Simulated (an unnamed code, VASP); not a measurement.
# Cross-check of Al32HO47 (H_O) between VASP and the unnamed code, part 3 of 3

One calculation is typed for both programs; each brings its own data sets and cutoff. How far apart do they land? The cell is taken from a series of runs on this material, whose earlier steps may have relaxed, scaled, displaced or heated it; both programs get it as it stands.

VASP 6.6.1 and the unnamed code.

So far. Step 3 (VASP: single point, PBEsol): The run ends at a pressure of -2.16 GPa, with forces up to 3.4 eV/Å.

## Step 6: VASP: single point, PBEsol

Level of this step: PBEsol; plane waves and PAW (Al, O, H) (VASP).

The same cell, functional and mesh now go to VASP, with its own data sets and cutoff.

Input file INCAR:

```
SYSTEM = Al32HO47
PREC = Accurate
ENCUT = 520
EDIFF = 1E-06
NELM = 120
ISMEAR = 0
SIGMA = 0.01
LREAL = Auto
ALGO = Normal
GGA = PS
NELECT = 380
NBANDS = 248
LORBIT = 11
LWAVE = .FALSE.
LCHARG = .FALSE.
ISIF = 2
ISYM = 0
LASPH = .TRUE.
GGA_COMPAT = .FALSE.
EFERMI = MIDGAP
NCORE = 2
```

Input file POSCAR:

```
Al32HO47
1.0
    4.7738674274      2.7561936443      8.6765380597
   -4.7738674274      2.7561936443      8.6765380597
    0.0000000000     -5.5123872885      8.6765380597
Al O H
32 47 1
Direct
    0.3217611041      0.3284332625      0.3260844144
    0.4283293429      0.4209560757      0.4247410333
    0.0679883190      0.0757348684      0.0747367545
    0.1783642080      0.1786650123      0.1697111649
    0.3189853652      0.3270802695      0.8278331614
    0.4241441661      0.4300465085      0.9210851202
    0.0710150074      0.0702852008      0.5758981671
    0.1754506358      0.1817673172      0.6714199598
    0.3206176515      0.8301891963      0.3225665082
    0.4210095145      0.9245184696      0.4308693409
    0.0766445872      0.5743169747      0.0765008149
    0.1728657747      0.6729988506      0.1771542261
    0.3204281818      0.8203306270      0.8279228108
    0.4279433780      0.9198550274      0.9274240236
    0.0698699610      0.5737415152      0.5798556402
    0.1770880368      0.6788082954      0.6779066556
    0.8223050359      0.3189362187      0.3285614377
    0.9207039922      0.4270966527      0.4310037461
    0.5723143575      0.0778092134      0.0688464787
    0.6737609188      0.1738040105      0.1748297100
    0.8249840614      0.3248160035      0.8181987939
    0.9297797706      0.4205442216      0.9250773101
    0.5797363201      0.0742382021      0.5710147450
    0.6710097665      0.1763401855      0.6814161190
    0.8177597143      0.8250267783      0.3272229608
    0.9199929496      0.9300085189      0.4270360855
    0.5753062681      0.5751139712      0.0679816080
    0.6725515847      0.6822366044      0.1742850322
    0.8274845775      0.8274986122      0.8207618427
    0.9315754770      0.9256364767      0.9250975151
    0.5728795694      0.5797568027      0.5730702285
    0.6772002570      0.6808744269      0.6746740781
    0.2272240607      0.0294135822      0.3718924185
    0.4774613127      0.1210385536      0.2790791806
    0.0230599166      0.3795155631      0.2201262203
    0.3715673650      0.2184016118      0.0313332019
    0.1265008154      0.2765558831      0.4766744739
    0.2717611326      0.4737166780      0.1286007616
    0.2162621454      0.0313338847      0.8747260220
    0.4719650413      0.1277458050      0.7807516051
    0.0250511907      0.3810950118      0.7190072784
    0.3704826779      0.2252132479      0.5318944717
    0.1262398013      0.2794040882      0.9750269400
    0.2765332450      0.4766713960      0.6265192671
    0.2230734523      0.5223027505      0.3797084717
    0.4715039888      0.6287391889      0.2722499663
    0.0270217446      0.8702433173      0.2229098205
    0.3785737799      0.7213954072      0.0222948926
    0.1261279695      0.7801107303      0.4744748886
    0.2816693442      0.9753408905      0.1200344941
    0.2162879136      0.5280732789      0.8794022144
    0.4731793725      0.6299531018      0.7726033189
    0.0227227484      0.8742824245      0.7272088746
    0.3721866024      0.7274960084      0.5240210949
    0.1220195678      0.7742900900      0.9740010455
    0.2835551807      0.9680360654      0.6225560103
    0.7271234683      0.0269023057      0.3755764858
    0.9780785764      0.1247172164      0.2747769117
    0.5291427883      0.3776421421      0.2239236463
    0.8780562839      0.2238401693      0.0216407148
    0.7738305812      0.4719009566      0.1308811063
    0.7227726099      0.0263003994      0.8708271056
    0.9771259009      0.1197011688      0.7787803312
    0.5260663225      0.3743509657      0.7280189502
    0.8722907374      0.2240171841      0.5240371865
    0.6228538125      0.2757553593      0.9706473091
    0.7811460789      0.4660208638      0.6278126734
    0.7261784497      0.5303676078      0.3730953850
    0.9667893871      0.6245144863      0.2830455373
    0.5284197910      0.8716297826      0.2277849271
    0.8727435399      0.7280882870      0.0273299932
    0.6205152048      0.7796212151      0.4770989345
    0.7784975426      0.9684858516      0.1306835841
    0.7221045864      0.5283916243      0.8698695242
    0.9766957941      0.6247482326      0.7723266936
    0.5300911308      0.8787158099      0.7160418035
    0.8757149979      0.7169366046      0.5277439831
    0.6213043577      0.7744707392      0.9759164531
    0.7806664229      0.9657436194      0.6270938666
    0.6307166864      0.2764582103      0.4717075467
```

Input file KPOINTS:

```
Points of the shifted mesh
1
Reciprocal
 0.2500000000  0.2500000000  0.2500000000 1
```

PAW data sets: Al, O and H (PBE family, release 64).

The run is started by

```sh
$ mpirun -np 8 vasp_std
```

Numbers of over 12 decimals in the logs are rounded to 6 here.

Output:

```text
[banner, memory and clock lines left out]
running    8 mpi-ranks, on    1 nodes
[...]
[... a notice as in an earlier step ...]

 LDA part: xc-table for (Slater+PW92), standard interpolation
 POSCAR, INCAR and KPOINTS ok, starting setup
[...]
entering main loop
       N       E                     dE             d eps       ncg     rms          rms(c)
DAV:   1     0.199663277066E+04    0.19966E+04   -0.20069E+05   496   0.146E+03
DAV:   2    -0.517372300853E+03   -0.25140E+04   -0.24520E+04   584   0.316E+02
DAV:   3    -0.661941324869E+03   -0.14457E+03   -0.14367E+03   600   0.790E+01
DAV:   4    -0.663743998896E+03   -0.18027E+01   -0.17965E+01   600   0.932E+00
DAV:   5    -0.663772197196E+03   -0.28198E-01   -0.28160E-01   584   0.111E+00BRMIX: very serious problems
 the old and the new charge density differ
 old charge density:   379.00000 new  380.00000
    0.469E+01
DAV:   6    -0.605580470165E+03    0.58192E+02   -0.24621E+02   568   0.302E+01    0.175E+01
DAV:   7    -0.604868184101E+03    0.71229E+00   -0.10218E+01   576   0.558E+00    0.929E+00
DAV:   8    -0.604637833749E+03    0.23035E+00   -0.41609E+00   576   0.256E+00    0.520E+00
DAV:   9    -0.604436702477E+03    0.20113E+00   -0.15506E+00   568   0.191E+00    0.131E+00
[...]
DAV:  16    -0.604435635891E+03    0.12341E-04   -0.42605E-05   664   0.192E-02    0.118E-02
DAV:  17    -0.604435634463E+03    0.14280E-05   -0.16020E-05   592   0.102E-02    0.295E-03
DAV:  18    -0.604435634399E+03    0.64749E-07   -0.14531E-06   352   0.296E-03
   1 F= -.60443563E+03 E0= -.60443563E+03  d E =-.561980E-58
```

Parts of OUTCAR (step 6):

```text
  FREE ENERGIE OF THE ION-ELECTRON SYSTEM (eV)
  ---------------------------------------------------
  free  energy   TOTEN  =      -604.4356343986 eV

  energy  without entropy=     -604.4356343986  energy(sigma->0) =     -604.43563440
```

The run ends at a pressure of 7.63 GPa, with forces up to 2.1 eV/Å.

## Step 7: Comparison

Forces on 9 of the 80 atoms, those with the largest forces and the largest differences (eV/Å; atoms numbered as in POSCAR):

```
atom         unnamed x, y, z            VASP x, y, z
 Al2   -1.472, -0.262, 0.139   -1.462, -0.272, 0.157
 Al4   -0.518, -1.203, 0.386   -0.528, -1.229, 0.381
Al11  -0.789, -1.032, -1.377  -0.799, -1.033, -1.383
Al17     0.085, 1.276, 1.469     0.080, 1.263, 1.465
Al23  -1.257, -1.207, -1.231  -1.280, -1.196, -1.216
Al24     0.432, 0.549, 0.951     0.433, 0.579, 0.935
Al26     1.836, 0.554, 0.244     1.847, 0.564, 0.245
Al29   0.471, -1.341, -0.447   0.472, -1.352, -0.460
 O65    1.129, -0.732, 1.115    1.140, -0.734, 1.136
```

The forces differ by 8.9 meV/Å r.m.s., which is 1.4 % of the r.m.s. force of 0.62 eV/Å (both taken over all components).

## Step 8: VASP: single point, PBEsol

With cell and atoms fixed, the geometry can't cause a difference; cores, projectors, grids and the points listed under the comparison can.

INCAR: that of step 6 with these lines changed.

```diff
@@ -5,3 +5,3 @@
 NELM = 120
-ISMEAR = 0
+ISMEAR = -1
 SIGMA = 0.01
@@ -10,3 +10,3 @@
 GGA = PS
-NELECT = 380
+NELECT = 378
 NBANDS = 248
@@ -20,2 +20,2 @@
 EFERMI = MIDGAP
-NCORE = 2
+KPAR = 4
```

Input file POSCAR:

```
Al32HO47
1.0
    4.7738674274      2.7561936443      8.6765380597
   -4.7738674274      2.7561936443      8.6765380597
    0.0000000000     -5.5123872885      8.6765380597
Al O H
32 47 1
Direct
    0.3228193960      0.3237851824      0.3221433791
    0.4152286038      0.4337799717      0.4218410906
    0.0735669697      0.0753556687      0.0730953403
    0.1793763937      0.1758505350      0.1738526172
    0.3240324527      0.3257634447      0.8215038942
    0.4261599338      0.4260699181      0.9259640041
    0.0741119942      0.0739956225      0.5738961171
    0.1755148830      0.1766315999      0.6765258676
    0.3233742020      0.8249656501      0.3244216191
    0.4256961438      0.9259673945      0.4267667730
    0.0750773638      0.5748892107      0.0724258108
    0.1745572264      0.6781005879      0.1756361158
    0.3236061174      0.8229162744      0.8244223947
    0.4247973446      0.9258981668      0.9275600155
    0.0702465384      0.5766666827      0.5746754708
    0.1760575589      0.6774260970      0.6751691246
    0.8343997786      0.3286852824      0.3167443080
    0.9268087003      0.4283808594      0.4267404477
    0.5735155728      0.0738430368      0.0767387969
    0.6759253788      0.1774591726      0.1760514012
    0.8239285600      0.3237608065      0.8245553837
    0.9262470605      0.4261027770      0.9255634021
    0.5700683647      0.0643443668      0.5800342596
    0.6795592696      0.1704824873      0.6861903097
    0.8234657059      0.8245580663      0.3244620999
    0.9255964712      0.9290239292      0.4247640875
    0.5741576939      0.5749336101      0.0728561292
    0.6754651726      0.6776705926      0.1755916822
    0.8248343623      0.8229611242      0.8246294913
    0.9260203602      0.9261020550      0.9276164319
    0.5736983636      0.5744711527      0.5730646097
    0.6761005068      0.6737931850      0.6766823543
    0.2217967407      0.0290298543      0.3746669774
    0.4717195252      0.1254422842      0.2784897421
    0.0310487122      0.3750238979      0.2214694618
    0.3773786854      0.2221305232      0.0251428254
    0.1248123027      0.2778912583      0.4726352207
    0.2780058569      0.4727102216      0.1243142706
    0.2231315794      0.0288526804      0.8743719332
    0.4759706741      0.1284901138      0.7699431561
    0.0278304572      0.3758566812      0.7214948230
    0.3776585711      0.2234249995      0.5271005664
    0.1257379704      0.2787743877      0.9710749484
    0.2791267166      0.4728583115      0.6225405322
    0.2185789985      0.5290536855      0.3755018497
    0.4717965576      0.6249167642      0.2783861559
    0.0262592039      0.8771670834      0.2224884954
    0.3740848067      0.7223570107      0.0290541580
    0.1238902428      0.7794432716      0.4717548923
    0.2777869433      0.9735106278      0.1246315253
    0.2233681603      0.5280396366      0.8733579941
    0.4721365851      0.6240348160      0.7775354238
    0.0264977689      0.8761491390      0.7216757272
    0.3747455551      0.7227444401      0.5276956098
    0.1248122552      0.7784420257      0.9720874957
    0.2782048369      0.9728863126      0.6251402152
    0.7192521206      0.0337663913      0.3766390630
    0.9705052981      0.1279870690      0.2776629070
    0.5274478752      0.3760376668      0.2238471148
    0.8748773375      0.2228317784      0.0277826039
    0.7778179921      0.4721374393      0.1256168717
    0.7225307671      0.0252055495      0.8794043209
    0.9714257081      0.1253817991      0.7776382659
    0.5303766167      0.3738832115      0.7167597975
    0.8719627100      0.2234213262      0.5271012013
    0.6246702061      0.2784355115      0.9721213510
    0.7779034812      0.4720354467      0.6250811357
    0.7221707354      0.5266662456      0.3744916228
    0.9716196961      0.6262087924      0.2778179659
    0.5275704959      0.8752507903      0.2226312567
    0.8755445698      0.7214668417      0.0281713274
    0.6249513366      0.7784073022      0.4720916063
    0.7774880311      0.9729892850      0.1264965670
    0.7220538422      0.5278972575      0.8752728175
    0.9718425960      0.6258871395      0.7770184987
    0.5270964430      0.8711324610      0.7253126227
    0.8722484360      0.7253742398      0.5283950858
    0.6248132711      0.7791489482      0.9713788214
    0.7736658634      0.9805668094      0.6220455984
    0.6248227279      0.2897420854      0.4607423476
```

Input file KPOINTS:

```
Points of the shifted mesh
8
Reciprocal
 0.2500000000  0.2500000000  0.2500000000 1
 0.2500000000  0.2500000000  0.7500000000 1
 0.2500000000  0.7500000000  0.2500000000 1
 0.2500000000  0.7500000000  0.7500000000 1
 0.7500000000  0.2500000000  0.2500000000 1
 0.7500000000  0.2500000000  0.7500000000 1
 0.7500000000  0.7500000000  0.2500000000 1
 0.7500000000  0.7500000000  0.7500000000 1
```

The run is started by

```sh
$ mpirun -np 8 vasp_std
```

Output:

```text
[banner, memory and clock lines left out]
running    8 mpi-ranks, on    1 nodes
[...]
|                                                                             |
|           W    W    AA    RRRRR   N    N  II  N    N   GGGG   !!!           |
|           W    W   A  A   R    R  NN   N  II  NN   N  G    G  !!!           |
|           W    W  A    A  R    R  N N  N  II  N N  N  G       !!!           |
|           W WW W  AAAAAA  RRRRR   N  N N  II  N  N N  G  GGG   !            |
|           WW  WW  A    A  R   R   N   NN  II  N   NN  G    G                |
|           W    W  A    A  R    R  N    N  II  N    N   GGGG   !!!           |
|                                                                             |
|     For optimal performance we recommend to set                             |
|       NCORE = 2 up to number-of-cores-per-socket                            |
|     NCORE specifies how many cores store one orbital (NPAR=cpu/NCORE).      |
|     This setting can greatly improve the performance of VASP for DFT.       |
[...]
DAV:   5    -0.687773961854E+03   -0.22502E-01   -0.22484E-01  4744   0.104E+00BRMIX: very serious problems
 the old and the new charge density differ
 old charge density:   379.00000 new  378.00001
BRMIX: very serious problems
 the old and the new charge density differ
 old charge density:   379.00000 new  378.00001
BRMIX: very serious problems
 the old and the new charge density differ
 old charge density:   379.00000 new  378.00001
BRMIX: very serious problems
 the old and the new charge density differ
 old charge density:   379.00000 new  378.00001
    0.461E+01
DAV:   6    -0.631758299722E+03    0.56016E+02   -0.22871E+02  4552   0.292E+01    0.170E+01
DAV:   7    -0.631324432335E+03    0.43387E+00   -0.50265E+00  4608   0.445E+00    0.917E+00
DAV:   8    -0.631042740064E+03    0.28169E+00   -0.44273E-01  4704   0.203E+00    0.234E+00
DAV:   9    -0.631038363671E+03    0.43764E-02   -0.10861E-01  4872   0.761E-01    0.794E-01
[...]
DAV:  13    -0.631040757783E+03    0.59656E-05   -0.31918E-05  4760   0.187E-02    0.205E-02
DAV:  14    -0.631040758332E+03   -0.54960E-06   -0.12232E-05  4536   0.812E-03    0.515E-03
DAV:  15    -0.631040758104E+03    0.22873E-06   -0.15194E-06  3144   0.449E-03
   1 F= -.63104076E+03 E0= -.63104076E+03  d E =0.000000E+00
```

Parts of OUTCAR (step 8):

```text
  FREE ENERGIE OF THE ION-ELECTRON SYSTEM (eV)
  ---------------------------------------------------
  free  energy   TOTEN  =      -631.0407581036 eV

  energy  without entropy=     -631.0407581036  energy(sigma->0) =     -631.04075810
```

The run ends at a pressure of -2.59 GPa, with forces up to 0.027 eV/Å.

## Step 9: unnamed code: single point, PBEsol

The same cell, functional, mesh and smearing now go to the unnamed code.

The cell is taken from a series of runs on this material, whose earlier steps may have relaxed, scaled, displaced or heated it; both programs get it as it stands.

Input file input.yaml:

```yaml
crystal:
  checkpoint: "../qp1.relax.run"
  host: checkpoint
total_charge: 1
basis:
  ecutwfc: 420
  xc_grid: 2
hamiltonian:
  xc: pbesol
kpoints:
  mp_grid: { grid: [2, 2, 2], shift: [0.5, 0.5, 0.5] }
scf:
  occupations: { method: fermi_dirac, width: 0.01 }
  max_iter: 60
output:
  forces: true
  eigenvalues: true
  charged_corrections:
    epsilon: [3.3, 3.3, 3.26]
    static_epsilon: [9.72, 9.72, 11.81]
    defect_position: [0.625, 0.278073, 0.471927]
  eigenstates: { localisation: true }
  populations: true
  band_densities: [{ bands: [v1, v1] }, { bands: [c1, c1] }]
  write_density: true
  write_potential: true
  volumetric_format: npy
  elf: true
checkpoint:
  read: "../qp1.relax.run"
  write: "../qp1.point.run"
  compress: false
  write_wavefunctions: false
  write_every: 100000
```

The run is started by

```sh
$ dft run input.yaml --threads 8 --pin off --max-ram 22609MiB --backend cpu --events-out ev --progress --plain --runs-dir out
```

Output:

```text
crystal.checkpoint: the structure is that of <dir>, a `relax` run, at its step 5: its result, under pbesol at a charge of 1 e; 80 atoms read, 0 with a starting moment; crystal.structure_sha256 for this input is
[...]
Crystal: 80 atoms, lattice volume = 684.980 Å³
Basis set: ecut = 420 eV, 13367 PW (Γ), exchange–correlation on 144×144×144 points (8 copies of the dense FFT grid, shifted against one another)
[...]
6      O      6.7757
     7      O      6.7745
[...]
76      O      6.7803
    77      O      6.7745
    78      O      6.7720
    79      O      6.7673
  spilling = 0.008047 (of n_electrons = 378.000000)
--- Band densities, each state counted as filled ---
  window                                       electrons  max residual (eV)  cut levels
  bands: [v1, v1]                               2.000000             1.6e-9           0
  bands: [c1, c1]                               2.000000             1.2e-4           0
[key lines of the parts left out:]
SCF converged after 6 iterations
Free energy (F): -43293.348396 eV
Fermi energy:    10.564538 eV
```

It took 34 s on 8 threads of Arm Neoverse V2, shared host; peak memory 3.6 GiB.

## Step 10: Differences

The two programs side by side:

```
              quantity  unnamed  VASP  difference
gap on the k mesh (eV)   6.371  6.372      -0.001
```

At this near-relaxed geometry the largest component of a force difference is 13 meV/Å. A gap on the mesh is an upper bound, since the band edges may lie between its points.

## Step 11: Results

| Property | Result |
| --- | --- |
| r.m.s. force difference (single point, PBEsol) | 1.1 % of the r.m.s. force |
| r.m.s. force difference (single point, PBEsol) | 1.4 % of the r.m.s. force |
| difference in gap on the k mesh (single point, PBEsol) | -6.9e-4 eV |

The r.m.s. force difference is 1.4 % of the r.m.s. force (single point, PBEsol), within the 3 % picked in this series as the mark of a large difference. 2 further runs of this series are not shown here. Such differences can come from data sets, numerical settings and the points named under the comparisons, not from the functional's error against experiment.

[Lines on the potential files, build, host, timing and source positions are cut from VASP's logs without a mark.]

[Logs are printed without paths, hosts, clocks, repeated set-up lines and the standing remarks that a program may print on its own settings, such as how far it seeks lower states.]

[Hosts, paths, dates, database ids (printed as entryN), source tags and the programs' standing remarks are cut or masked in the printed files.]
